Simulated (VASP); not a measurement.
# TaRu (P4/mmm) in VASP: a series of runs, part 2 of 3

VASP 6.6.1.

### Step 3. Single point, PBEsol

Contents of INCAR:

```
SYSTEM = TaRu
PREC = Accurate
ENCUT = 520
EDIFF = 1E-6
ISMEAR = 0
SIGMA = 0.1
LREAL = .False.
LASPH = .True.
NELM = 100
ALGO = Fast
ISIF = 2
LWAVE = .False.
LCHARG = .False.
GGA = PS
ISYM = 0
NBANDS = 20
```

Contents of KPOINTS:

```
regular mesh
0
Gamma
  10 5 25
  0 0 0
```

Contents of POSCAR:

```
TaRu
1.0
    3.3872292518      0.0000000000      0.0000000000
    0.0000000000      6.7606544076      0.0000000000
    0.0000000000      2.7042617631      1.3521308815
Ta Ru
1 1
Direct
    0.5000000000      0.5000000000      0.5000000000
    0.0000000000      0.0000000000      0.0000000000
```

Potentials or basis: VASP PAW PBE potentials, release 64 (Ta_pv, Ru_pv).

On the command line:

```console
cat potpaw_PBE.64/Ta_pv/POTCAR potpaw_PBE.64/Ru_pv/POTCAR > POTCAR
mpirun -np 1 vasp_std > vasp.out
```

OUTCAR:

```text
SYSTEM = TaRu
   PREC = Accurate
   ENCUT = 520
   EDIFF = 1E-6
   ISMEAR = 0
   LREAL = .False.
   LASPH = .True.
   NELM = 100
   ISIF = 2
   GGA = PS
   ISYM = 0

 ion  position               nearest neighbor table
   1  0.500  0.500  0.500-   2 2.73   2 2.73   2 2.73   2 2.73   2 2.73   2 2.73
   2  0.000  0.000  0.000-   1 2.73   1 2.73   1 2.73   1 2.73   1 2.73   1 2.73

IMPORTANT INFORMATION: All symmetrisations will be switched off!
NOSYMM: (Re-)initialisation of all symmetry stuff for point group C_1.

----------------------------------------------------------------------------------------

                                     Primitive cell

  volume of cell :      30.9636

  direct lattice vectors                    reciprocal lattice vectors
     3.387229252  0.000000000  0.000000000     0.295226548  0.000000000  0.000000000
     0.000000000  6.760654408  0.000000000     0.000000000  0.147914675 -0.295829350
     0.000000000  2.704261763  1.352130881     0.000000000  0.000000000  0.739573375

  length of vectors
     3.387229252  6.760654408  3.023456566     0.295226548  0.330747268  0.739573375

  position of ions in fractional coordinates (direct lattice)
     0.500000000  0.500000000  0.500000000
     0.000000000  0.000000000  0.000000000

  ion indices of the primitive-cell ions
   primitive index   ion index
                 1           1
                 2           2

----------------------------------------------------------------------------------------

 KPOINTS: regular mesh

Automatic generation of k-mesh.
 Grid dimensions read from file:
 generate k-points for:   10    5   25

 Generating k-lattice:

  Cartesian coordinates                     Fractional coordinates (reciprocal lattice)
     0.029522655  0.000000000  0.000000000     0.100000000  0.000000000  0.000000000
     0.000000000  0.029582935 -0.059165870     0.000000000  0.200000000  0.000000000
     0.000000000  0.000000000  0.029582935     0.000000000  0.000000000  0.040000000

  Length of vectors
     0.029522655  0.066149454  0.029582935

  Shift w.r.t. Gamma in fractional coordinates (k-lattice)
     0.000000000  0.000000000  0.000000000

 WARNING: IBZKPT: internal override: KBLOWUP is changed to .FALSE.
      ... skipping the blow-up phase ...

 Subroutine IBZKPT returns following result:
 ===========================================

 Found    626 irreducible k-points:

 Following reciprocal coordinates:
            Coordinates               Weight
  0.000000  0.000000  0.000000      1.000000
  0.100000  0.000000  0.000000      2.000000
  0.200000  0.000000  0.000000      2.000000
  0.300000  0.000000  0.000000      2.000000
  0.400000  0.000000  0.000000      2.000000
  0.500000  0.000000  0.000000      1.000000
[... 16 lines left out ...]
 -0.400000  0.400000 -0.000000      2.000000
 -0.300000  0.400000 -0.000000      2.000000
 [... further k-points ...]
   k-points           NKPTS =    626   k-points in BZ     NKDIM =    626   number of bands    NBANDS=     20
   number of dos      NEDOS =    301   number of ions     NIONS =      2
   total plane-waves  NPLWV =  33600
   dimension x,y,z NGX =    28 NGY =   50 NGZ =   24
   dimension x,y,z NGXF=    56 NGYF=  100 NGZF=   48
   ions per type =               1   1
   NGX,Y,Z   is equivalent  to a cutoff of  13.74, 12.30, 13.20 a.u.
   NGXF,Y,Z  is equivalent  to a cutoff of  27.48, 24.59, 26.39 a.u.
 SYSTEM =  TaRu
   PREC   = accura    normal or accurate (medium, high low for compatibility)
   ISTART =      0    job   : 0-new  1-cont  2-samecut
   ICHARG =      2    charge: 1-file 2-atom 10-const
   ISPIN  =      1    spin polarized calculation?
   LNONCOLLINEAR =      F non collinear calculations
   LSORBIT =      F    spin-orbit coupling
   LASPH  =      T    aspherical Exc in radial PAW
   ENCUT  =  520.0 eV  38.22 Ry    6.18 a.u.   6.30 12.57  5.62*2*pi/ulx,y,z
   NELM   =    100;   NELMIN=  2; NELMDL= -5     # of ELM steps
   EDIFF  = 0.1E-05   stopping-criterion for ELM
   LREAL  =      F    real-space projection
   EDIFFG = 0.1E-04   stopping-criterion for IOM
   NSW    =      0    number of steps for IOM
   IBRION =     -1    ionic relax: 0-MD 1-quasi-New 2-CG
   NFREE  =      0    steps in history (QN), initial steepest desc. (CG)
   ISIF   =      2    stress and relaxation
   ISYM   =      0    0-nonsym 1-usesym 2-fastsym
   POTIM  = 0.5000    time-step for ionic-motion
   TEBEG  =    0.0;   TEEND  =   0.0 temperature during run
   PSTRESS=    0.0 pullay stress
   NELECT =      25.0000    total number of electrons
   NUPDOWN=      -1.0000    fix difference up-down
   EMIN   =  10.00;   EMAX   =-10.00  energy-range for DOS
   EFERMI =   0.00;   METHOD = LEGACY
   ISMEAR =     0;   SIGMA  =   0.10  broadening in eV -4-tet -1-fermi 0-gaus
   EFERMI_NEDOS =   21; number of points for ismear=-14 and -15
   IALGO  =     68    algorithm
   IMIX   =      4    mixing-type and parameters
     AMIX     =   0.40;   BMIX     =  1.00
     AMIX_MAG =   1.60;   BMIX_MAG =  1.00
  volume/ion in A,a.u.               =      15.48       104.48
  Fermi-wavevector in a.u.,A,eV,Ry     =   1.524418  2.880733 31.617914  2.323851
  Thomas-Fermi vector in A             =   2.632728
   LORBIT       =      0    0 simple, 1 ext, 2 COOP (PROOUT), +10 PAW based schemes
   GGA     = PS    functional components
   LHFCALC =     F    Hartree Fock is set to
   AEXX    =    0.0000 exact exchange contribution
   IVDW    =     0    specifies the selected vdW correction
   LEPSILON=     F    determine dielectric tensor
   LRPA    =     F    only Hartree local field effects (RPA)
 non-spin polarized calculation
 RMM-DIIS sequential band-by-band and
 Gauss-broadening in eV      SIGMA  =   0.10
  energy-cutoff  :      520.00
  volume of cell :       30.96
 maximum number of plane-waves:       849
 NGX is ok and might be reduce to    28
   NGX = 13   NGY = 25   NGZ = 11

 number of electron      25.0000002 magnetization

 Free energy of the ion-electron system (eV)
  ---------------------------------------------------
  ext. energy  EPLUGINS =         0.00000000
  ---------------------------------------------------
  free energy    TOTEN  =       -23.30131227 eV

  energy without entropy =      -23.29223419  energy(sigma->0) =      -23.29677323

 E-fermi :   9.4186     XC(G=0): -13.5153

 val. band max:        9.4097823156   @ k =  -0.3000   0.4000  -0.0000
 cond. band min:       9.4199708683   @ k =   0.4000   0.4000   0.4400
 fundamental gap:      0.0101885528
 Fermi energy:         9.4185743334

 k-point     1 :       0.0000    0.0000    0.0000
  band No.  band energies     occupation
      1     -33.4771      2.00000
      2     -33.4213      2.00000
      3     -33.4213      2.00000
      4     -25.3294      2.00000
      5     -25.1754      2.00000
      6     -25.1754      2.00000
[... 12 lines left out ...]
     19      19.0459      0.00000
     20      19.0459      0.00000

 k-point     2 :       0.1000    0.0000    0.0000
  band No.  band energies     occupation
      1     -33.4803      2.00000
      2     -33.4201      2.00000
      3     -33.4201      2.00000
      4     -25.3497      2.00000
      5     -25.1768      2.00000
      6     -25.1768      2.00000
[... 12 lines left out ...]
     19      19.8043      0.00000
     20      19.8043      0.00000

 k-point     3 :       0.2000    0.0000    0.0000
  band No.  band energies     occupation
      1     -33.4888      2.00000
      2     -33.4170      2.00000
      3     -33.4170      2.00000
      4     -25.4026      2.00000
      5     -25.1803      2.00000
      6     -25.1803      2.00000
[... 12 lines left out ...]
     19      21.5025      0.00000
     20      21.5152      0.00000

 k-point     4 :       0.3000    0.0000    0.0000
  band No.  band energies     occupation
      1     -33.4992      2.00000
      2     -33.4131      2.00000
      3     -33.4131      2.00000
      4     -25.4672      2.00000
      5     -25.1845      2.00000
      6     -25.1845      2.00000
[... 429 lines left out ...]
 k-point    23 :      -0.4000    0.4000   -0.0000
  band No.  band energies     occupation
      1     -33.5922      2.00000
      2     -33.5134      2.00000
      3     -33.3939      2.00000
      4     -25.5839      2.00000
      5     -25.4212      2.00000
      6     -25.1458      2.00000
[... 12 lines left out ...]
     19      19.2329      0.00000
     20      21.7409      0.00000

 k-point    24 :      -0.3000    0.4000   -0.0000
  band No.  band energies     occupation
      1     -33.5875      2.00000
      2     -33.4947      2.00000
      3     -33.3953      2.00000
      4     -25.6024      2.00000
      5     -25.3950      2.00000
      6     -25.1491      2.00000
[... 12 lines left out ...]
     19      19.6261      0.00000
     20      22.1852      0.00000

 [... further k-points ...]

------------------------ aborting loop because EDIFF is reached ----------------------------------------

  FORCE on cell =-STRESS in cart. coord.  units (eV):
  Direction    XX          YY          ZZ          XY          YZ          ZX
  --------------------------------------------------------------------------------------
  -------------------------------------------------------------------------------------
  Total       -0.0290905      0.1248905      0.1247040     -0.0000017      0.0000639     -0.0000038
  in kB       -1.5052538      6.4623139      6.4526597     -0.0000896      0.0033076     -0.0001991
  external PRESSURE =       3.8032399 kB  Pullay stress =       0.0000000 kB

 VOLUME and BASIS-vectors are now :
 -----------------------------------------------------------------------------
  energy-cutoff  :      520.00
  volume of cell :       30.96
      direct lattice vectors                 reciprocal lattice vectors
     3.387229252  0.000000000  0.000000000     0.295226548  0.000000000  0.000000000
     0.000000000  6.760654408  0.000000000     0.000000000  0.147914675 -0.295829350
     0.000000000  2.704261763  1.352130881     0.000000000  0.000000000  0.739573375

 POSITION                                       TOTAL-FORCE (eV/Angst)
 -----------------------------------------------------------------------------------
      1.69361      4.73246      0.67607         0.000006     -0.000001      0.000003
      0.00000      0.00000      0.00000        -0.000006      0.000001     -0.000003
 -----------------------------------------------------------------------------------
    total drift:                               -0.000012      0.000000     -0.000001

  FREE ENERGIE OF THE ION-ELECTRON SYSTEM (eV)
  ---------------------------------------------------
  free  energy   TOTEN  =       -23.3013122748 eV

  energy  without entropy=      -23.2922341879  energy(sigma->0) =      -23.29677323
```

OSZICAR:

```text
N       E                     dE             d eps       ncg     rms          rms(c)
DAV:   1     0.228335864427E+03    0.22834E+03   -0.14205E+04 25040   0.129E+03
DAV:   2    -0.189494626648E+02   -0.24729E+03   -0.24187E+03 27016   0.399E+02
DAV:   3    -0.245468559447E+02   -0.55974E+01   -0.55378E+01 29432   0.617E+01
DAV:   4    -0.245877389727E+02   -0.40883E-01   -0.40813E-01 29748   0.532E+00
DAV:   5    -0.245883756072E+02   -0.63663E-03   -0.63643E-03 30440   0.584E-01    0.194E+01
RMM:   6    -0.235777083369E+02    0.10107E+01   -0.15268E+00 26094   0.978E+00    0.793E+00
RMM:   7    -0.235166971716E+02    0.61011E-01   -0.73369E-01 27624   0.505E+00    0.453E+00
RMM:   8    -0.233050901092E+02    0.21161E+00   -0.34920E-01 27073   0.423E+00    0.713E-01
RMM:   9    -0.233014236649E+02    0.36664E-02   -0.16712E-02 29902   0.984E-01    0.214E-01
RMM:  10    -0.233012761940E+02    0.14747E-03   -0.24542E-03 31849   0.359E-01    0.770E-02
RMM:  11    -0.233013061786E+02   -0.29985E-04   -0.41941E-04 33061   0.148E-01    0.320E-02
RMM:  12    -0.233013108557E+02   -0.46772E-05   -0.90145E-05 34606   0.518E-02    0.941E-03
RMM:  13    -0.233013115915E+02   -0.73579E-06   -0.18083E-05 32853   0.265E-02    0.500E-03
RMM:  14    -0.233013122748E+02   -0.68326E-06   -0.40623E-06 25311   0.139E-02
   1 F= -.23301312E+02 E0= -.23296773E+02  d E =-.907809E-02
```

stdout:

```text
POSCAR found type information on POSCAR TaRu
 POSCAR found :  2 types and       2 ions
 scaLAPACK will be used
 -----------------------------------------------------------------------------
|                                                                             |
|                                                                             |
|     You enforced a specific xc type in the INCAR file but a different       |
|     I HOPE YOU KNOW WHAT YOU ARE DOING!                                     |
|                                                                             |
 -----------------------------------------------------------------------------

 LDA part: xc-table for (Slater+PW92), standard interpolation
 POSCAR, INCAR and KPOINTS ok, starting setup
 FFT: planning ... GRIDC
 FFT: planning ... GRID_SOFT
 FFT: planning ... GRID
 WAVECAR not read
 entering main loop
WARNING in EDDRMM: call to ZHEGV failed, returncode =   8  4     19
WARNING in EDDRMM: call to ZHEGV failed, returncode =   6  3     19
```

Wall time 14 min (1 thread of Intel Xeon 8259CL, shared host); peak memory 0.51 GiB.

Results:

```
Free energy            : -23.3013 eV
Pressure               : 0.4 GPa
Band gap on the k mesh : zero (an odd number of electrons rules out a gap without spin polarisation)
```

Stress tensor (GPa, compression positive):
```
-0.15  0.00  0.00
 0.00  0.65  0.00
 0.00  0.00  0.65
```

Levels at points of the mesh, in eV from the Fermi level:
```csv
k point,band 10,band 11,band 12,band 13,band 14,band 15
"(0.00, 0.00, 0.00)",-2.38,-2.38,-1.43,0.41,1.90,4.49
"(0.50, 0.00, 0.00)",-2.61,-1.78,-1.78,-0.76,0.03,0.90
```

Caveat: the PAW data sets were made with another functional, which shifts forces and pressure a little; spin-orbit coupling is left out, which moves the levels of the heavy elements.

(Part 2 of 3 ends here.)
